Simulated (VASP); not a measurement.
# HgPt (P4/mmm) in VASP: single point with PBEsol

Aim: the single point of HgPt with PBEsol.

All numbers are computed with VASP 6.6.1; they aren't measurements. Logs are shortened: lines on timing, memory, paths and dates and some standing lists are left out, and cuts for length are marked.

### 1 The crystal as given

The structure is tetragonal, space group P4/mmm (No. 123). Conventional cell: a = 2.971 Å, b = 2.971 Å, c = 3.825 Å, α = 90.00°, β = 90.00°, γ = 90.00°. Hg (site symmetry 4/mmm) is surrounded by 8 Pt at 2.84 Å and 4 Hg at 2.97 Å. Pt (site symmetry 4/mmm) has 8 Hg at 2.84 Å and 4 Pt at 2.97 Å as nearest neighbours.

### 2 Single point, PBEsol

File INCAR:

```
  PREC = Accurate
  ENCUT = 520
  EDIFF = 1E-6
  ISMEAR = 0
  SIGMA = 0.15
  LREAL = F
  LASPH = T
  NELM = 80
  ALGO = Fast
  ISIF = 2
  LWAVE = F
  LCHARG = T
  GGA = PS
  LELF = T
  LVHAR = T
  NBANDS = 18
```

File KPOINTS:

```
Automatic mesh
0
Gamma
  16 16 12
```

File POSCAR:

```
HgPt
1.0
    2.9710000000      0.0000000000      0.0000000000
    0.0000000000      2.9710000000      0.0000000000
    0.0000000000      0.0000000000      3.8250000000
Hg Pt
1 1
Direct
    0.0000000000      0.0000000000      0.0000000000
    0.5000000000      0.5000000000      0.5000000000
```

Potentials or basis: VASP PAW PBE potentials, release 64 (Hg, Pt).

Command:

```console
> cat potpaw_PBE.64/Hg/POTCAR potpaw_PBE.64/Pt/POTCAR > POTCAR
> mpirun -np 1 vasp_std > vasp.out
```

OUTCAR:

```text
PREC = Accurate
   ENCUT = 520
   EDIFF = 1E-6
   ISMEAR = 0
   LREAL = F
   LASPH = T
   NELM = 80
   ISIF = 2
   GGA = PS

 ion  position               nearest neighbor table
   1  0.000  0.000  0.000-   2 2.84   2 2.84   2 2.84   2 2.84   2 2.84   2 2.84   2 2.84   2 2.84

   2  0.500  0.500  0.500-   1 2.84   1 2.84   1 2.84   1 2.84   1 2.84   1 2.84   1 2.84   1 2.84

  LATTYP: Found a simple tetragonal cell.
 ALAT       =     2.9710000000
 C/A-ratio  =     1.2874453046

  Lattice vectors:

 A1 = (   2.9710000000,   0.0000000000,   0.0000000000)
 A2 = (   0.0000000000,   2.9710000000,   0.0000000000)
 A3 = (   0.0000000000,   0.0000000000,   3.8250000000)

Analysis of symmetry for initial positions (statically):
=====================================================================
 Subroutine PRICEL returns:
 Original cell was already a primitive cell.

 Routine SETGRP: Setting up the symmetry group for a
 simple tetragonal supercell.

 Subroutine GETGRP returns: Found 16 space group operations
 (whereof 16 operations were pure point group operations)
 out of a pool of 16 trial point group operations.

The static configuration has the point symmetry D_4h.

Analysis of symmetry for dynamics (positions and initial velocities):
=====================================================================
 Subroutine PRICEL returns:
 Original cell was already a primitive cell.

 Routine SETGRP: Setting up the symmetry group for a
 simple tetragonal supercell.

 Subroutine GETGRP returns: Found 16 space group operations
 (whereof 16 operations were pure point group operations)
 out of a pool of 16 trial point group operations.

The dynamic configuration has the point symmetry D_4h.

 Subroutine INISYM returns: Found 16 space group operations
 (whereof 16 operations are pure point group operations),
 and found     1 'primitive' translations

----------------------------------------------------------------------------------------

                                     Primitive cell

  volume of cell :      33.7627

  direct lattice vectors                    reciprocal lattice vectors
     2.971000000  0.000000000  0.000000000     0.336587008  0.000000000  0.000000000
     0.000000000  2.971000000  0.000000000     0.000000000  0.336587008  0.000000000
     0.000000000  0.000000000  3.825000000     0.000000000  0.000000000  0.261437908

  length of vectors
     2.971000000  2.971000000  3.825000000     0.336587008  0.336587008  0.261437908

  position of ions in fractional coordinates (direct lattice)
[... 75 lines left out ...]
   LSORBIT =      F    spin-orbit coupling
   LASPH  =      T    aspherical Exc in radial PAW
   ENCUT  =  520.0 eV  38.22 Ry    6.18 a.u.   5.52  5.52  7.11*2*pi/ulx,y,z
   NELM   =     80;   NELMIN=  2; NELMDL= -5     # of ELM steps
   EDIFF  = 0.1E-05   stopping-criterion for ELM
   LREAL  =      F    real-space projection
   EDIFFG = 0.1E-04   stopping-criterion for IOM
   NSW    =      0    number of steps for IOM
   IBRION =     -1    ionic relax: 0-MD 1-quasi-New 2-CG
   NFREE  =      0    steps in history (QN), initial steepest desc. (CG)
   ISIF   =      2    stress and relaxation
   ISYM   =      2    0-nonsym 1-usesym 2-fastsym
   POTIM  = 0.5000    time-step for ionic-motion
   TEBEG  =    0.0;   TEEND  =   0.0 temperature during run
   PSTRESS=    0.0 pullay stress
   NELECT =      22.0000    total number of electrons
   NUPDOWN=      -1.0000    fix difference up-down
   EMIN   =  10.00;   EMAX   =-10.00  energy-range for DOS
   EFERMI =   0.00;   METHOD = LEGACY
   ISMEAR =     0;   SIGMA  =   0.15  broadening in eV -4-tet -1-fermi 0-gaus
   EFERMI_NEDOS =   21; number of points for ismear=-14 and -15
   IALGO  =     68    algorithm
   IMIX   =      4    mixing-type and parameters
     AMIX     =   0.40;   BMIX     =  1.00
     AMIX_MAG =   1.60;   BMIX_MAG =  1.00
  volume/ion in A,a.u.               =      16.88       113.92
  Fermi-wavevector in a.u.,A,eV,Ry     =   1.419287  2.682063 27.407233  2.014375
  Thomas-Fermi vector in A             =   2.540323
   LORBIT       =      0    0 simple, 1 ext, 2 COOP (PROOUT), +10 PAW based schemes
   GGA     = PS    functional components
   LHFCALC =     F    Hartree Fock is set to
   AEXX    =    0.0000 exact exchange contribution
   IVDW    =     0    specifies the selected vdW correction
   LEPSILON=     F    determine dielectric tensor
   LRPA    =     F    only Hartree local field effects (RPA)
 non-spin polarized calculation
 RMM-DIIS sequential band-by-band and
 Gauss-broadening in eV      SIGMA  =   0.15
  energy-cutoff  :      520.00
  volume of cell :       33.76
 maximum number of plane-waves:       942
 NGX is ok and might be reduce to    24
   NGX = 11   NGY = 11   NGZ = 15

 number of electron      21.9999995 magnetization

 Free energy of the ion-electron system (eV)
  ---------------------------------------------------
  ext. energy  EPLUGINS =         0.00000000
  ---------------------------------------------------
  free energy    TOTEN  =        -7.52661674 eV

  energy without entropy =       -7.52031342  energy(sigma->0) =       -7.52346508

 E-fermi :   7.3365     XC(G=0): -12.9484

 val. band max:        7.3178774238   @ k =   0.1250   0.0625   0.2500
 cond. band min:       7.3523932014   @ k =   0.3125   0.3125   0.4167
 fundamental gap:      0.0345157775
 Fermi energy:         7.3364737341

 k-point     1 :       0.0000    0.0000    0.0000
  band No.  band energies     occupation
      1      -3.3926      2.00000
      2      -1.4816      2.00000
      3      -1.2967      2.00000
      4       0.2434      2.00000
      5       0.2434      2.00000
      6       0.8951      2.00000
[... 481 lines left out ...]
      5       0.2733      2.00000
      6       1.9813      2.00000
[... 10 lines left out ...]
     17      19.9592      0.00000
     18      21.0940      0.00000

 [... further k-points ...]
[... 5 lines left out ...]
  --------------------------------------------------------------------------------------
  -------------------------------------------------------------------------------------
  Total        0.8338204      0.8338204      1.0539000      0.0000000      0.0000000      0.0000000
  in kB       39.5682035     39.5682035     50.0118887      0.0000000      0.0000000      0.0000000
  external PRESSURE =      43.0494319 kB  Pullay stress =       0.0000000 kB

 VOLUME and BASIS-vectors are now :
 -----------------------------------------------------------------------------
  energy-cutoff  :      520.00
  volume of cell :       33.76
      direct lattice vectors                 reciprocal lattice vectors
     2.971000000  0.000000000  0.000000000     0.336587008  0.000000000  0.000000000
     0.000000000  2.971000000  0.000000000     0.000000000  0.336587008  0.000000000
     0.000000000  0.000000000  3.825000000     0.000000000  0.000000000  0.261437908

 POSITION                                       TOTAL-FORCE (eV/Angst)
 -----------------------------------------------------------------------------------
      0.00000      0.00000      0.00000         0.000000      0.000000      0.000000
      1.48550      1.48550      1.91250         0.000000      0.000000      0.000000
 -----------------------------------------------------------------------------------
    total drift:                                0.000000      0.000000     -0.000000

  FREE ENERGIE OF THE ION-ELECTRON SYSTEM (eV)
  ---------------------------------------------------
  free  energy   TOTEN  =        -7.5266167350 eV

  energy  without entropy=       -7.5203134152  energy(sigma->0) =       -7.52346508
```

stdout:

```text
POSCAR found type information on POSCAR HgPt
 POSCAR found :  2 types and       2 ions
 scaLAPACK will be used
 -----------------------------------------------------------------------------
|                                                                             |
|                                                                             |
|     You enforced a specific xc type in the INCAR file but a different       |
|     I HOPE YOU KNOW WHAT YOU ARE DOING!                                     |
|                                                                             |
 -----------------------------------------------------------------------------

 LDA part: xc-table for (Slater+PW92), standard interpolation
 POSCAR, INCAR and KPOINTS ok, starting setup
 FFT: planning ... GRIDC
 FFT: planning ... GRID_SOFT
 FFT: planning ... GRID
 WAVECAR not read
 entering main loop
```

Wall time 2.2 min (1 thread of AMD EPYC 7R43 (Zen 3), shared host); peak memory 0.27 GiB.

Results:

* Free energy: -7.5266 eV
* Pressure: 4.3 GPa
* Band gap on the k mesh: none (metal or under the smearing width)

Stress tensor (GPa, compression positive):
```
3.96 0.00 0.00
0.00 3.96 0.00
0.00 0.00 5.00
```

Caveat: the PAW data sets were made with another functional, which shifts forces and pressure a little.
